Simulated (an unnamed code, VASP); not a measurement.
# Cross-check of Fe (Iron-alpha) between VASP and the unnamed code, part 2 of 2

One calculation is typed for both programs; each brings its own data sets and cutoff. How far apart do they land?

VASP 6.6.1 and the unnamed code.

So far: The structure; VASP: relaxation of cell and atoms, r2SCAN with rVV10.

## Step 3: unnamed code: relaxation of cell and atoms, r2SCAN with rVV10

Level of this step: the unnamed code beside VASP: Kohn-Sham DFT, plane waves, r2SCAN with rVV10 (unnamed code).

The unnamed code runs on its default PAW (the set named soft_2) files.

The same cell, functional, mesh and smearing now go to the unnamed code, which takes its cutoff from its data sets.

input.yaml reads:

```yaml
crystal:
  lattice:
    - [-1.43325, 1.43325, 1.43325]
    - [1.43325, -1.43325, 1.43325]
    - [1.43325, 1.43325, -1.43325]
  atoms:
    - { symbol: Fe, position: [0.0, 0.0, 0.0], spin: 2.21 }
hamiltonian:
  xc: r2scan
  pseudopotentials: { kind: paw }
  dispersion: rvv10
magnetization:
  spin_polarized: true
kpoints:
  mp_grid: { grid: [11, 11, 11] }
scf:
  occupations: { method: fermi_dirac, width: 0.05 }
relax:
  f_tol: 0.01
  max_steps: 60
  cell: { stress_tol: 0.05 }
output:
  forces: true
  stress: true
```

Run with:

```sh
> dft run input.yaml --threads 4 --pin off --max-ram 9216MiB --backend cpu --events-out ev --progress --plain --runs-dir out
```

Numbers of over 12 decimals in the logs are rounded to 6 here.

The log of the run:

```text
Engine: dft, aarch64-unknown-linux-gnu
Pseudopotentials: kind: paw
Pseudopotential: Fe, paw, valence charge 16, recommended cutoff 500 eV (meta_gga), Fe.paw
Functional definition: r2SCAN+rVV10
  parameter k0 = 0.174
  parameter k1 = 0.065
  parameter a1 = 4.9479
  exchange = r2scan_x(k0 = k0, k1 = k1, a1 = a1)
  correlation = r2scan_c + rvv10(11.95, 0.0093)
Crystal: 1 atoms, lattice volume = 11.777 Å³
Basis set: ecut = 500 eV, 321 PW (Γ), exchange–correlation on 96×96×96 points (64 copies of the dense FFT grid, shifted against one another)
Bands: 14, of which v1, the nominal top of the filled ones, is band 8 counted from 1 (7 counted from 0)
Symmetry: 48 space group operations
Space group: Im-3m (ITA 229), of the structure as read, at distance tolerance 2.3e-5 Å
Magnetic group: BNS 229.140 (UNI 1642), of the structure as read, at distance tolerance 2.3e-5 Å
k-points: 56 of 1331
Non-local potential: Fe, projectors of the file, l = 0: 3, l = 1: 2, l = 2: 3, l = 3: 1
PAW form: soft (Blöchl's): semilocal exchange-correlation on the pseudo side does not see the compensation charge
rVV10 density: all electrons in the spheres
PAW frozen core: Fe, regenerated for the run's functional (the file was generated under x = pbe(κ = 0.804, μ = 0.219515), c = pbe(β = 0.066725))
PAW one-centre angular grid: Fe, 590 points (default); XC on 160 Gauss nodes
Initial density: superposition of atomic densities (chi_scale 0.1, normalization cell)
Starting moments: Σ|m| = 2.21 μB on 1 of 1 site
Initial wavefunctions: pseudopotential atomic-orbital guess
Functional: x = r2scan, c = r2scan + rvv10(b = 11.95, C = 0.0093); τ floored in thin density (d = 2e-4 eV/Å³)
SCF iter   1: F=—  HF=-4484.741049 eV  |F-HF|=—  |Δ(HF+E_count)|=         —  Δρ=1.12e-1 (↑2.86e-2 ↓1.12e-1)  dr2=1.44e0  dr2_τ=6.58e-3  dr2_m=2.36e-1  M=2.231 μB ∫|m|=2.296 μB  β_m=1.00  ethr=3.10e-3  ⟨swp⟩=4.6  Hψ=7638  notcnv=0
Mixer restart at iter 1: flushing history
preconditioner: auto → none  [metal: Δε(μ)=0.054 eV  Ē_g=14.903 eV  σ=0.050 eV  W_gap=0.26  n_scr=0 (ndim 8)  ℏωp=30.6 eV  f_vac=0.000  D(μ)=0.82/eV (n_scr^D=12)]
SCF iter   2: F=—  HF=-4484.267996 eV  |F-HF|=—  |Δ(HF+E_count)|=   4.73e-1  Δρ=3.73e-2 (↑3.73e-2 ↓1.94e-2)  dr2=2.81e-2  dr2_τ=5.09e-3  dr2_m=7.74e-2  M=2.283 μB ∫|m|=2.464 μB  β_m=1.00  ethr=3.10e-3  ⟨swp⟩=3.2  Hψ=4065  notcnv=0  defer=121  κ⁻¹=1.0e0(r=1)
SCF iter   3: F=—  HF=-4484.651508 eV  |F-HF|=—  |Δ(HF+E_count)|=         —  Δρ=6.26e-2 (↑6.26e-2 ↓4.33e-2)  dr2=2.71e-2  dr2_τ=3.85e-3  dr2_m=2.99e-1  M=2.627 μB ∫|m|=2.872 μB  β_m=1.00  ethr=1.76e-4  ⟨swp⟩=2.8  Hψ=3380  notcnv=0  defer=122
Mixer restart at iter 3: flushing history
SCF iter   4: F=—  HF=-4484.626344 eV  |F-HF|=—  |Δ(HF+E_count)|=   2.52e-2  Δρ=8.57e-3 (↑8.57e-3 ↓4.06e-3)  dr2=4.36e-3  dr2_τ=4.42e-4  dr2_m=1.81e-3  M=2.629 μB ∫|m|=2.912 μB  β_m=1.00  ethr=1.70e-4  ⟨swp⟩=2.8  Hψ=3479  notcnv=0  defer=123  κ⁻¹=1.0e0(r=1)
SCF iter   5: F=—  HF=-4484.812757 eV  |F-HF|=—  |Δ(HF+E_count)|=   1.86e-1  Δρ=5.63e-3 (↑5.63e-3 ↓3.13e-3)  dr2=3.74e-3  dr2_τ=1.34e-4  dr2_m=2.60e-4  M=2.627 μB ∫|m|=2.930 μB  β_m=1.00  ethr=2.73e-5  ⟨swp⟩=2.3  Hψ=3230  notcnv=0  defer=127  κ⁻¹=2.8e-3(r=2)
SCF iter   6: F=—  HF=-4484.903865 eV  |F-HF|=—  |Δ(HF+E_count)|=   9.11e-2  Δρ=3.96e-3 (↑3.96e-3 ↓2.81e-3)  dr2=2.57e-3  dr2_τ=9.62e-5  dr2_m=6.74e-5  M=2.624 μB ∫|m|=2.936 μB  β_m=1.00  ethr=2.34e-5  ⟨swp⟩=2.1  Hψ=3027  notcnv=0  defer=127  κ⁻¹=3.8e-4(r=3)
SCF iter   7: F=—  HF=-4485.022998 eV  |F-HF|=—  |Δ(HF+E_count)|=   1.19e-1  Δρ=1.01e-3 (↑9.08e-4 ↓1.01e-3)  dr2=2.78e-4  dr2_τ=8.79e-6  dr2_m=4.54e-6  M=2.611 μB ∫|m|=2.951 μB  β_m=1.00  ethr=1.60e-5  ⟨swp⟩=3.0  Hψ=3935  notcnv=0  defer=127  κ⁻¹=2.1e-5(r=4)
SCF iter   8: F=—  HF=-4485.022895 eV  |F-HF|=—  |Δ(HF+E_count)|=   1.03e-4  Δρ=5.90e-4 (↑5.73e-4 ↓5.90e-4)  dr2=3.83e-5  dr2_τ=3.80e-6  dr2_m=2.28e-5  M=2.610 μB ∫|m|=2.951 μB  β_m=1.00  ethr=1.74e-6  ⟨swp⟩=2.2  Hψ=2762  notcnv=0  defer=127  κ⁻¹=1.9e-5(r=5)
SCF iter   9: F=—  HF=-4485.023280 eV  |F-HF|=—  |Δ(HF+E_count)|=   3.85e-4  Δρ=1.63e-4 (↑1.63e-4 ↓6.57e-5)  dr2=2.26e-6  dr2_τ=8.09e-8  dr2_m=6.49e-7  M=2.610 μB ∫|m|=2.950 μB  β_m=1.00  ethr=2.39e-7  ⟨swp⟩=2.0  Hψ=2485  notcnv=0  defer=127  κ⁻¹=1.3e-5(r=6)
SCF iter  10: F=—  HF=-4485.023284 eV  |F-HF|=—  |Δ(HF+E_count)|=   4.25e-6  Δρ=4.37e-5 (↑3.61e-5 ↓4.37e-5)  dr2=2.59e-7  dr2_τ=6.98e-9  dr2_m=3.03e-8  M=2.611 μB ∫|m|=2.950 μB  β_m=1.00  ethr=1.41e-8  ⟨swp⟩=2.0  Hψ=2477  notcnv=0  defer=127  κ⁻¹=5.0e-7(r=7)
SCF iter  11: F=—  HF=-4485.023299 eV  |F-HF|=—  |Δ(HF+E_count)|=   1.52e-5  Δρ=2.11e-5 (↑2.11e-5 ↓2.01e-5)  dr2=6.88e-8  dr2_τ=2.61e-9  dr2_m=1.47e-9  M=2.611 μB ∫|m|=2.950 μB  β_m=1.00  ethr=1.62e-9  ⟨swp⟩=2.4  Hψ=2548  notcnv=0  defer=127  κ⁻¹=1.6e-8(r=8)
SCF iter  12: F=—  HF=-4485.023300 eV  |F-HF|=—  |Δ(HF+E_count)|=   8.96e-7  Δρ=4.35e-6 (↑4.35e-6 ↓2.77e-6)  dr2=1.51e-9  dr2_τ=1.73e-10  dr2_m=5.58e-10  M=2.611 μB ∫|m|=2.950 μB  β_m=1.00  ethr=4.30e-10  ⟨swp⟩=2.0  Hψ=2463  notcnv=0  defer=127  κ⁻¹=3.7e-6(r=8)
SCF iter  13: F=—  HF=-4485.023300 eV  |F-HF|=—  |Δ(HF+E_count)|=   2.90e-7  Δρ=6.00e-6 (↑6.00e-6 ↓3.41e-6)  dr2=6.08e-9  dr2_τ=5.35e-11  dr2_m=2.65e-10  M=2.611 μB ∫|m|=2.950 μB  β_m=1.00  ethr=9.46e-12  ⟨swp⟩=3.0  Hψ=2802  notcnv=0  defer=127  κ⁻¹=2.5e-7(r=8)
SCF iter  14: F=—  HF=-4485.023300 eV  |F-HF|=—  |Δ(HF+E_count)|=   6.95e-8  Δρ=2.91e-6 (↑2.91e-6 ↓2.58e-6)  dr2=1.87e-9  dr2_τ=2.22e-11  dr2_m=2.36e-11  M=2.611 μB ∫|m|=2.950 μB  β_m=1.00  ethr=9.46e-12  ⟨swp⟩=2.0  Hψ=2471  notcnv=0  defer=127  κ⁻¹=5.5e-9(r=8)
SCF iter  15: F=-4485.023300 eV  HF=-4485.023300 eV  |F-HF|=1.77e-9  |Δ(HF+E_count)|=   2.42e-8  Δρ=1.56e-6 (↑6.33e-7 ↓1.56e-6)  dr2=2.93e-10  dr2_τ=3.16e-12  dr2_m=3.34e-11  M=2.610 μB ∫|m|=2.950 μB  ethr=9.46e-12  ⟨swp⟩=1.3  Hψ=4575  notcnv=0
SCF 1 converged in 15 iterations: F = -4485.023300 eV  dr2 = 2.93e-10
  greatest PAW one-centre occupation: 1.004 electrons in one spin orbital (limit 2), on the Fe atom at site 0 (counted from 0), in its partial waves of l = 1
relax step   1: F+E_penalty+E_count = -4485.02330048 eV  Δ(F+E_penalty+E_count) = +0.000e0 eV  max|allowed force component| = 0.000e0 eV/Å  Δτ_max = 0.0000 Å  P = -3.129 GPa  Ω = 11.777 Å³  (15 SCF iters, dr2 threshold 1.00e-7 eV, accepted)
[...]
relax step   2: F+E_penalty+E_count = -4485.02504303 eV  Δ(F+E_penalty+E_count) = -1.743e-3 eV  max|allowed force component| = 0.000e0 eV/Å  Δτ_max = 0.0000 Å  P = -0.903 GPa  Ω = 11.652 Å³  energy of the carried Pulay correction = +1.606e-4 eV  (10 SCF iters, dr2 threshold 1.00e-7 eV, accepted)
[...]
relax step   3: F+E_penalty+E_count = -4485.02524476 eV  Δ(F+E_penalty+E_count) = -2.017e-4 eV  max|allowed force component| = 0.000e0 eV/Å  Δτ_max = 0.0000 Å  P = +0.029 GPa  Ω = 11.602 Å³  energy of the carried Pulay correction = +2.253e-4 eV  (9 SCF iters, dr2 threshold 1.00e-7 eV, accepted)
[...]
relax step   4: F+E_penalty+E_count = -4485.02502383 eV  Δ(F+E_penalty+E_count) = +2.209e-4 eV  max|allowed force component| = 0.000e0 eV/Å  Δτ_max = 0.0000 Å  P = +0.012 GPa  Ω = 11.602 Å³  stress off target by 1.22e-2 GPa  SCF on the basis re-selected at this cell (its energy is not comparable with the rows above)  (11 SCF iters)
basis re-selected at this cell: Δ(F+E_penalty+E_count) = +2.209e-4 eV, ΔP = -0.017 GPa vs the last step (what re-selecting the basis moved, of the pressure what is left beyond the Pulay correction that the steps carried, after the strain that the cell walked since its last selection, with what the two solves' SCF thresholds leave and, on support functions, any second-order correction that the steps lacked; it is no measure of the basis error at this ecutwfc). This SCF's stress stands 1.22e-2 GPa from its target on what of the cell is left free (relax.cell.stress_tol is 5.00e-2 GPa) and its largest allowed force component is 0.00e0 eV/Å (relax.f_tol is 1.00e-2 eV/Å): [rest of the remark cut]
SCF converged after 11 iterations
Stability not checked: this state was not tested for a lower state beside it, because the mixer in use, unlike msr1, does not test its closes by its own steps (another_mixer; see scf.mixing.algorithm and scf.lower_state_search)
Magnetization: 2.6097 μB (9.3048 up, 6.6952 down)
Absolute magnetization: 2.9392 μB (∫|ρ↑−ρ↓|, with the PAW one-centre terms)
Spin contamination: 0.1235 ħ² per cell (⟨S²⟩ above its minimum at these occupations)
Per-site moments (μB) at R_I (Å): [(2.766277, 1.018919)]
Free energy (F): -4485.025024 eV
Harris-Foulkes:  -4485.025024 eV  (|F-HF|=3.64e-12)
Internal energy: -4485.019801 eV  (E = F + TS)
E sigma→0 (E₀):  -4485.022412 eV
Entropy (-TS):   -0.005223 eV (-5.223 meV/atom)
Fermi energy:    18.004986 eV
--- Per-component energies (eV) ---
  E_band       = -240.294442
  E_kinetic    = 349.115394
  E_local      = -2092.115393  (includes V_loc(G=0)·N_el)
  E_nonlocal   = 222.771024
  E_hartree    = 878.486253
  E_xc         = -112.198049
  E_vxc        = -167.506061  (∫ρ·V_xc dr)
  E_paw        = -1379.063908  (= ΣΔE_a)
  E_vpaw       = -321.613042  (= ΣTr[D̂ρ^β])
  E_aug_tail   = 0.000149  (compensation charges beyond the density's cutoff)
  E_vtau       = 12.080875  (kinetic-family band-sum trace: ∫τ·v_τ [+ j·A + Jᵃ·Aᵃ] dr)
  E_ewald      = -2351.725797
  E_core_change = -0.289475  (= ΣΔE_core)
  E_smearing   = -0.005223  (= −TS)
  E_closure    = -0.000000  (closes the sum)
  Σ components = -4485.025024   (vs F -4485.025024, Δ=0.00e0)
--- Forces (eV/Å), atoms counted from 1 ---
  atom   1  Fe    -0.00000000    -0.00000000    -0.00000000
  max |Σ_I F_I| component: 1.60e-31 eV/Å
--- Stress (GPa, compression-positive) ---
        0.012201       0.000000       0.000000
       -0.000000       0.012201      -0.000000
       -0.000000       0.000000       0.012201
  P = ⅓ Tr σ = 0.0122 GPa (0.122 kbar)
--- Relaxed structure (3 steps of the walk, 3 accepted, 1 SCFs on fresh bases) ---
  F+E_penalty+E_count = -4485.02502383 eV   max|allowed force component| = 0.000e0 eV/Å   (the final SCF, on the basis selected at the relaxed cell)
  cell:  # Å, volume = 11.6018 Å³
    - [-1.426117, 1.426117, 1.426117]
    - [1.426117, -1.426117, 1.426117]
    - [1.426117, 1.426117, -1.426117]
  atoms:
    - { symbol: Fe, position: [0.0, 0.0, 0.0] }
```

It took 6.5 s on 4 threads of Arm Neoverse V1, shared host; peak memory 0.37 GiB; 22 s of CPU time.

## Step 4: Side by side

Known differences besides the PAW data sets themselves: VASP keeps PBE cores, the unnamed code makes them for the functional; both relaxations stop at a tolerance, which leaves soft axes loose, and VASP keeps its plane-wave basis; the data sets hold 16 valence electrons in the unnamed code (default PAW (the set named soft_2) files) and 8 in VASP; the cutoff is 500 eV in the unnamed code and 520 eV in VASP; the unnamed code adds a Pulay correction to the stress that steers its cell, VASP none; site moments are counted in spheres of each program's own size. Total energies have different zeros and are not compared.

The two programs side by side:

| quantity | unnamed code | VASP | difference |
| --- | --- | --- | --- |
| volume (Å³) | 11.60 | 11.60 | -0.02 % |
| edge a after relaxation, in the typed setting (Å) | 2.470 | 2.470 | -0.01 % |
| total moment (μB) | 2.61 | 2.61 | 0.00 |
| moment on Fe1 (μB) | 2.77 | 2.68 | +0.09 |

The walks stopped with 0.01 GPa left in the unnamed code and 0.03 GPa in VASP; each walk ends within a tolerance, so the volume difference is uncertain by about these residues over the bulk modulus, most in soft cells.

## Step 5: Summary of results

| Property | Result |
| --- | --- |
| difference in volume (relaxation of cell and atoms, r2SCAN with rVV10) | -0.018 % |

What this shows: The difference in volume is -0.018 % (relaxation of cell and atoms, r2SCAN with rVV10), within the 1.2 % picked in this series as the mark of a large difference, as far as the stopping tolerances let one tell. Differences of this kind measure data sets and numerical settings, not the functional's error against experiment.

[Lines on the potential files, build, host, timing and source positions are cut from VASP's logs without a mark.]

[Logs are printed without paths, hosts, clocks, repeated set-up lines and the standing remarks that a program may print on its own settings, such as how far it seeks lower states.]

[Hosts, paths, dates, database ids (printed as entryN), source tags and the programs' standing remarks are cut or masked in the printed files.]
